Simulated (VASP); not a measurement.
# Hf3Ge (I4/mmm) in VASP: further runs

Runs on Hf3Ge. Level: PBEsol. Tasks: single point.

Program: VASP 6.6.1. These are calculated values, not measurements. Logs are shortened: lines on timing, memory, paths and dates and some standing lists are left out, and cuts for length are marked.

**1. The cell of the first run**

It takes space group I4/mmm (No. 139, tetragonal). Conventional cell: a = 4.150 Å, b = 4.150 Å, c = 9.153 Å, α = 90.00°, β = 90.00°, γ = 90.00°. Hf (site symmetry -4m2) has 8 Hf at 2.93 to 3.09 Å and 4 Ge at 3.09 Å within 3.9 Å. Within 3.9 Å of Hf (site symmetry 4/mmm) lie 4 Ge at 2.93 Å and 8 Hf at 3.09 Å. Ge (site symmetry 4/mmm) has 12 Hf at 2.93 to 3.09 Å within 3.9 Å.

**2. Single point, PBEsol (strain +0.0050 x Voigt [1, 1, 0, 0, 0, 0])**

File INCAR:

```
SYSTEM = Hf3Ge
PREC     = Accurate       ! precision mode
ENCUT    = 520            ! plane-wave cutoff, eV
EDIFF    = 1E-6           ! SCF threshold, eV
ISMEAR   = 0              ! smearing method
SIGMA    = 0.15           ! smearing width, eV
LREAL    = .False.        ! projectors in reciprocal space
LASPH    = .True.         ! aspherical terms in the spheres
NELM     = 80             ! most SCF steps
ALGO     = Fast           ! electronic algorithm
ISIF     = 2              ! what is computed and relaxed
LWAVE    = .False.        ! write WAVECAR
LCHARG   = .False.        ! write CHGCAR
GGA      = PS             ! functional
NBANDS   = 30             ! bands
```

File KPOINTS:

```
Automatic mesh
0
Gamma
  16 16 16
  0 0 0
```

File POSCAR:

```
Hf3Ge
1.0
   -2.0752411559      2.0752411559      4.5765331001
    2.0752411559     -2.0752411559      4.5765331001
    2.0752411559      2.0752411559     -4.5765331001
Hf Ge
3 1
Direct
    0.7500000000      0.2500000000      0.5000000000
    0.2500000000      0.7500000000      0.5000000000
    0.5000000000      0.5000000000      0.0000000000
    0.0000000000      0.0000000000      0.0000000000
```

Potentials or basis: VASP PAW PBE potentials, release 64 (Hf_pv, Ge_d).

Run with:

```bash
$ cat potpaw_PBE.64/Hf_pv/POTCAR potpaw_PBE.64/Ge_d/POTCAR > POTCAR
$ mpirun -np 1 vasp_std > vasp.out
```

OUTCAR:

```text
SYSTEM = Hf3Ge
   PREC = Accurate
   ENCUT = 520
   EDIFF = 1E-6
   ISMEAR = 0
   LREAL = .False.
   LASPH = .True.
   NELM = 80
   ISIF = 2
   GGA = PS

 ion  position               nearest neighbor table
   1  0.750  0.250  0.500-   2 2.93   2 2.93   2 2.93   2 2.93   3 3.09   3 3.09   4 3.09   4 3.09
                             4 3.09   3 3.09   4 3.09   3 3.09
   2  0.250  0.750  0.500-   1 2.93   1 2.93   1 2.93   1 2.93   4 3.09   4 3.09   3 3.09   3 3.09
                             4 3.09   3 3.09   4 3.09   3 3.09
   3  0.500  0.500  0.000-   4 2.93   4 2.93   4 2.93   4 2.93   2 3.09   2 3.09   1 3.09   1 3.09
                             2 3.09   1 3.09   2 3.09   1 3.09
   4  0.000  0.000  0.000-   3 2.93   3 2.93   3 2.93   3 2.93   1 3.09   1 3.09   2 3.09   2 3.09
                             2 3.09   1 3.09   2 3.09   1 3.09

  LATTYP: Found a body centered tetragonal cell.
 ALAT       =     4.1504823118
 C/A-ratio  =     2.2053018210

  Lattice vectors:

 A1 = (  -2.0752411559,   2.0752411559,   4.5765331001)
 A2 = (   2.0752411559,  -2.0752411559,   4.5765331001)
 A3 = (   2.0752411559,   2.0752411559,  -4.5765331001)

Analysis of symmetry for initial positions (statically):
=====================================================================
 Subroutine PRICEL returns:
 Original cell was already a primitive cell.

 Routine SETGRP: Setting up the symmetry group for a
 body centered tetragonal supercell.

 Subroutine GETGRP returns: Found 16 space group operations
 (whereof 16 operations were pure point group operations)
 out of a pool of 16 trial point group operations.

The static configuration has the point symmetry D_4h.

Analysis of symmetry for dynamics (positions and initial velocities):
=====================================================================
 Subroutine PRICEL returns:
 Original cell was already a primitive cell.

 Routine SETGRP: Setting up the symmetry group for a
 body centered tetragonal supercell.

 Subroutine GETGRP returns: Found 16 space group operations
 (whereof 16 operations were pure point group operations)
 out of a pool of 16 trial point group operations.

The dynamic configuration has the point symmetry D_4h.

 Subroutine INISYM returns: Found 16 space group operations
 (whereof 16 operations are pure point group operations),
 and found     1 'primitive' translations

----------------------------------------------------------------------------------------

                                     Primitive cell

  volume of cell :      78.8377
[... 90 lines left out ...]
   LASPH  =      T    aspherical Exc in radial PAW
   ENCUT  =  520.0 eV  38.22 Ry    6.18 a.u.  10.11 10.11 10.11*2*pi/ulx,y,z
   NELM   =     80;   NELMIN=  2; NELMDL= -5     # of ELM steps
   EDIFF  = 0.1E-05   stopping-criterion for ELM
   LREAL  =      F    real-space projection
   EDIFFG = 0.1E-04   stopping-criterion for IOM
   NSW    =      0    number of steps for IOM
   IBRION =     -1    ionic relax: 0-MD 1-quasi-New 2-CG
   NFREE  =      0    steps in history (QN), initial steepest desc. (CG)
   ISIF   =      2    stress and relaxation
   ISYM   =      2    0-nonsym 1-usesym 2-fastsym
   POTIM  = 0.5000    time-step for ionic-motion
   TEBEG  =    0.0;   TEEND  =   0.0 temperature during run
   PSTRESS=    0.0 pullay stress
   NELECT =      44.0000    total number of electrons
   NUPDOWN=      -1.0000    fix difference up-down
   EMIN   =  10.00;   EMAX   =-10.00  energy-range for DOS
   EFERMI =   0.00;   METHOD = LEGACY
   ISMEAR =     0;   SIGMA  =   0.15  broadening in eV -4-tet -1-fermi 0-gaus
   EFERMI_NEDOS =   21; number of points for ismear=-14 and -15
   IALGO  =     68    algorithm
   IMIX   =      4    mixing-type and parameters
     AMIX     =   0.40;   BMIX     =  1.00
     AMIX_MAG =   1.60;   BMIX_MAG =  1.00
  volume/ion in A,a.u.               =      19.71       133.01
  Fermi-wavevector in a.u.,A,eV,Ry     =   1.347869  2.547104 24.718410  1.816752
  Thomas-Fermi vector in A             =   2.475585
   LORBIT       =      0    0 simple, 1 ext, 2 COOP (PROOUT), +10 PAW based schemes
   GGA     = PS    functional components
   LHFCALC =     F    Hartree Fock is set to
   AEXX    =    0.0000 exact exchange contribution
   IVDW    =     0    specifies the selected vdW correction
   LEPSILON=     F    determine dielectric tensor
   LRPA    =     F    only Hartree local field effects (RPA)
 non-spin polarized calculation
 RMM-DIIS sequential band-by-band and
 Gauss-broadening in eV      SIGMA  =   0.15
  energy-cutoff  :      520.00
  volume of cell :       78.84
 maximum number of plane-waves:      2146
   NGX = 21   NGY = 21   NGZ = 21

 number of electron      44.0000002 magnetization

 Free energy of the ion-electron system (eV)
  ---------------------------------------------------
  ext. energy  EPLUGINS =         0.00000000
  ---------------------------------------------------
  free energy    TOTEN  =       -37.65541533 eV

  energy without entropy =      -37.62601493  energy(sigma->0) =      -37.64071513

 E-fermi :   5.8477     XC(G=0): -11.8095

 val. band max:        5.8464968476   @ k =  -0.2500   0.2500   0.1250
 cond. band min:       5.8492300677   @ k =  -0.4375   0.4375   0.0625
 fundamental gap:      0.0027332201
 Fermi energy:         5.8477115875

 k-point     1 :       0.0000    0.0000    0.0000
  band No.  band energies     occupation
      1     -24.9910      2.00000
      2     -24.8286      2.00000
      3     -24.8286      2.00000
      4     -24.8130      2.00000
      5     -24.8130      2.00000
      6     -24.4908      2.00000
[... 781 lines left out ...]
     29       9.8962      0.00000
     30      10.1182      0.00000

 [... further k-points ...]
[... 5 lines left out ...]
  --------------------------------------------------------------------------------------
  -------------------------------------------------------------------------------------
  Total       -0.9036402     -0.9036402     -0.5232297      0.0000000      0.0000000      0.0000000
  in kB      -18.3642152    -18.3642152    -10.6333286      0.0000000      0.0000000      0.0000000
  external PRESSURE =     -15.7872530 kB  Pullay stress =       0.0000000 kB

 VOLUME and BASIS-vectors are now :
 -----------------------------------------------------------------------------
  energy-cutoff  :      520.00
  volume of cell :       78.84
      direct lattice vectors                 reciprocal lattice vectors
    -2.075241156  2.075241156  4.576533100     0.000000000  0.240935854  0.109253006
     2.075241156 -2.075241156  4.576533100     0.240935854  0.000000000  0.109253006
     2.075241156  2.075241156 -4.576533100     0.240935854  0.240935854  0.000000000

 POSITION                                       TOTAL-FORCE (eV/Angst)
 -----------------------------------------------------------------------------------
      0.00000      2.07524      2.28827        -0.000000      0.000000      0.000000
      2.07524      0.00000      2.28827         0.000000     -0.000000     -0.000000
      0.00000      0.00000      4.57653         0.000000      0.000000      0.000000
      0.00000      0.00000      0.00000         0.000000      0.000000      0.000000
 -----------------------------------------------------------------------------------
    total drift:                               -0.000000     -0.000000      0.000000

  FREE ENERGIE OF THE ION-ELECTRON SYSTEM (eV)
  ---------------------------------------------------
  free  energy   TOTEN  =       -37.6554153303 eV

  energy  without entropy=      -37.6260149265  energy(sigma->0) =      -37.64071513
```

OSZICAR:

```text
N       E                     dE             d eps       ncg     rms          rms(c)
DAV:   1     0.293470543050E+03    0.29347E+03   -0.22979E+04 25694   0.254E+03
DAV:   2    -0.405443097819E+01   -0.29752E+03   -0.28609E+03 22864   0.634E+02
DAV:   3    -0.375461533033E+02   -0.33492E+02   -0.32335E+02 25486   0.113E+02
DAV:   4    -0.389661133326E+02   -0.14200E+01   -0.14060E+01 26624   0.238E+01
DAV:   5    -0.389989480921E+02   -0.32835E-01   -0.32808E-01 25280   0.395E+00    0.804E+01
RMM:   6    -0.379380963722E+02    0.10609E+01   -0.11059E+00 26502   0.497E+00    0.489E+01
RMM:   7    -0.377006949210E+02    0.23740E+00   -0.22636E+00 30346   0.741E+00    0.334E+00
RMM:   8    -0.376584597464E+02    0.42235E-01   -0.18697E-01 27471   0.244E+00    0.132E+00
RMM:   9    -0.376547388474E+02    0.37209E-02   -0.39912E-02 28595   0.116E+00    0.362E-01
RMM:  10    -0.376553365488E+02   -0.59770E-03   -0.10338E-02 33627   0.561E-01    0.174E-01
RMM:  11    -0.376553577612E+02   -0.21212E-04   -0.20608E-03 34439   0.170E-01    0.813E-02
RMM:  12    -0.376553996250E+02   -0.41864E-04   -0.73229E-04 31192   0.847E-02    0.581E-02
RMM:  13    -0.376554079620E+02   -0.83370E-05   -0.33456E-04 29967   0.740E-02    0.606E-02
RMM:  14    -0.376554095179E+02   -0.15559E-05   -0.10310E-04 29428   0.406E-02    0.349E-02
RMM:  15    -0.376554132883E+02   -0.37704E-05   -0.41697E-05 26080   0.185E-02    0.395E-02
RMM:  16    -0.376554148188E+02   -0.15306E-05   -0.15246E-05 24350   0.104E-02    0.365E-02
RMM:  17    -0.376554153303E+02   -0.51145E-06   -0.81212E-06 21532   0.809E-03
   1 F= -.37655415E+02 E0= -.37640715E+02  d E =-.294004E-01
```

Wall time 15 min (1 thread of Intel Xeon 6975P-C (Granite Rapids), shared host); peak memory 0.79 GiB.

Results:

```
Free energy            : -37.6554 eV
Pressure               : -1.6 GPa
Band gap on the k mesh : zero (bands 22 and 23 overlap by 1.14 eV)
```

Levels at points of the mesh, in eV from the Fermi level:
```tsv
k point	band 19	band 20	band 21	band 22	band 23	band 24	band 25	band 26
(0.00, 0.00, 0.00)	-2.27	-1.65	-0.94	-0.35	0.32	0.49	0.49	2.27
(0.50, 0.00, 0.00)	-1.87	-1.51	-0.56	0.27	0.83	0.98	1.21	2.05
(0.50, 0.50, 0.00)	-2.69	-2.57	-0.78	0.19	0.26	0.60	1.63	1.98
(0.50, 0.50, 0.50)	-1.78	-1.78	-1.21	-0.63	-0.63	-0.12	1.29	2.43
```

Caveat: the cell differs from its parent crystal (strain +0.0050 x Voigt [1, 1, 0, 0, 0, 0]); the PAW data sets were made with another functional, which shifts forces and pressure a little; spin-orbit coupling is left out, which moves the levels of the heavy elements.

**3. Single point, PBEsol (strain -0.0200 x Voigt [1, 1, 0, 0, 0, 0])**

File INCAR:

```
SYSTEM = Hf3Ge
  PREC = Accurate
  ENCUT = 520
  EDIFF = 1E-6
  ISMEAR = 0
  SIGMA = 0.15
  LREAL = .FALSE.
  LASPH = .TRUE.
  NELM = 80
  ALGO = Fast
  ISIF = 2
  LWAVE = .FALSE.
  LCHARG = .FALSE.
  GGA = PS
  NBANDS = 30
```

File KPOINTS:

```
regular mesh
0
G
  16 16 16
  0 0 0
```

File POSCAR:

```
Hf3Ge
1.0
   -2.0236182415      2.0236182415      4.5765331001
    2.0236182415     -2.0236182415      4.5765331001
    2.0236182415      2.0236182415     -4.5765331001
Hf Ge
3 1
Direct
    0.7500000000      0.2500000000      0.5000000000
    0.2500000000      0.7500000000      0.5000000000
    0.5000000000      0.5000000000      0.0000000000
    0.0000000000      0.0000000000      0.0000000000
```

Potentials or basis: VASP PAW PBE potentials, release 64 (Hf_pv, Ge_d).

Run with:

```bash
$ cat potpaw_PBE.64/Hf_pv/POTCAR potpaw_PBE.64/Ge_d/POTCAR > POTCAR
$ mpirun -np 1 vasp_std > vasp.out
```

Wall time 9.7 min (1 thread of Intel Xeon 6975P-C (Granite Rapids), shared host); peak memory 0.77 GiB.

It converged, with:

| Property | Result |
| --- | --- |
| Free energy | -37.6050 eV |
| Pressure | 5.1 GPa |
| Band gap on the k mesh | zero (bands 22 and 23 overlap by 1.05 eV) |

Stress tensor (GPa, compression positive):
```
6.27 0.00 0.00
0.00 6.27 0.00
0.00 0.00 2.77
```

Levels at points of the mesh, in eV from the Fermi level:
```tsv
k point	band 19	band 20	band 21	band 22	band 23	band 24	band 25	band 26
(0.00, 0.00, 0.00)	-2.30	-1.79	-1.06	-0.50	0.56	0.58	0.58	2.27
(0.50, 0.00, 0.00)	-2.01	-1.48	-0.53	0.25	0.88	1.13	1.25	2.13
(0.50, 0.50, 0.00)	-2.71	-2.60	-0.88	0.16	0.38	0.44	1.77	2.24
(0.50, 0.50, 0.50)	-1.92	-1.92	-1.39	-0.51	-0.51	-0.40	1.35	2.47
```

Caveat: the cell differs from its parent crystal (strain -0.0200 x Voigt [1, 1, 0, 0, 0, 0]); the cell stands under pressure; the PAW data sets were made with another functional, which shifts forces and pressure a little; spin-orbit coupling is left out, which moves the levels of the heavy elements.

**4. Single point, PBEsol (strain -0.0100 x Voigt [1, 1, 0, 0, 0, 0])**

File INCAR:

```
ALGO = Fast
EDIFF = 1E-7
ENCUT = 520
GGA = PS
ISIF = 2
ISMEAR = 0
LASPH = True
LCHARG = True
LELF = True
LREAL = False
LVHAR = True
LWAVE = False
NBANDS = 30
NELM = 80
PREC = Accurate
SIGMA = 0.15
```

File KPOINTS:

```
k-points
0
Gamma
  16 16 16
```

File POSCAR:

```
Hf3Ge
1.0
   -2.0442674073      2.0442674073      4.5765331001
    2.0442674073     -2.0442674073      4.5765331001
    2.0442674073      2.0442674073     -4.5765331001
Hf Ge
3 1
Direct
    0.7500000000      0.2500000000      0.5000000000
    0.2500000000      0.7500000000      0.5000000000
    0.5000000000      0.5000000000      0.0000000000
    0.0000000000      0.0000000000      0.0000000000
```

Run with:

```bash
$ cat potpaw_PBE.64/Hf_pv/POTCAR potpaw_PBE.64/Ge_d/POTCAR > POTCAR
$ mpirun -np 1 vasp_std > vasp.out
```

Wall time 13 min (1 thread of Intel Xeon 6975P-C (Granite Rapids), shared host); peak memory 0.78 GiB.

It converged, with:

| Property | Result |
| --- | --- |
| Free energy | -37.6485 eV |
| Pressure | 2.2 GPa |
| Band gap on the k mesh | zero (bands 22 and 23 overlap by 1.07 eV) |

Stress tensor (GPa, compression positive):
```
2.80 0.00 0.00
0.00 2.80 0.00
0.00 0.00 1.13
```

Levels at points of the mesh, in eV from the Fermi level:
```csv
k point,band 18,band 19,band 20,band 21,band 22,band 23,band 24,band 25,band 26,band 27
"(0.00, 0.00, 0.00)",-2.29,-2.29,-1.73,-1.01,-0.44,0.47,0.54,0.54,2.27,2.42
"(0.50, 0.00, 0.00)",-2.84,-1.96,-1.49,-0.55,0.26,0.86,1.07,1.23,2.10,2.35
"(0.50, 0.50, 0.00)",-3.06,-2.70,-2.59,-0.84,0.17,0.33,0.51,1.71,2.13,3.05
"(0.50, 0.50, 0.50)",-2.59,-1.86,-1.86,-1.32,-0.56,-0.56,-0.29,1.33,2.46,3.99
```

Caveat: the cell differs from its parent crystal (strain -0.0100 x Voigt [1, 1, 0, 0, 0, 0]); the PAW data sets were made with another functional, which shifts forces and pressure a little; spin-orbit coupling is left out, which moves the levels of the heavy elements.

**5. Summary**

```csv
cell,further INCAR settings,gap on the mesh (eV),pressure (GPa)
"a = 5.437 Å, angles 135.1, 135.1, 65.3°, 4 atoms",ALGO = Fast; EDIFF = 1e-06; NBANDS = 30,none,-1.6
"a = 5.398 Å, angles 136.0, 136.0, 64.0°, 4 atoms",ALGO = Fast; EDIFF = 1e-06; NBANDS = 30,none,5.1
"a = 5.413 Å, angles 135.6, 135.6, 64.6°, 4 atoms",ALGO = Fast; EDIFF = 1e-07; NBANDS = 30,none,2.2
```

Alike in all rows: task single point; level PBEsol; potentials or basis VASP PAW PBE potentials, release 64 (Hf_pv, Ge_d); no spin polarisation; k mesh 16 × 16 × 16; cutoff (eV) 520; smearing gaussian 0.15 eV.

Caveats: the PAW data sets were made with another functional, which shifts forces and pressure a little; spin-orbit coupling is left out, which moves the levels of the heavy elements; the cell stands under pressure (at least some runs).

Absolute energies hang on the potentials; compare differences alone.
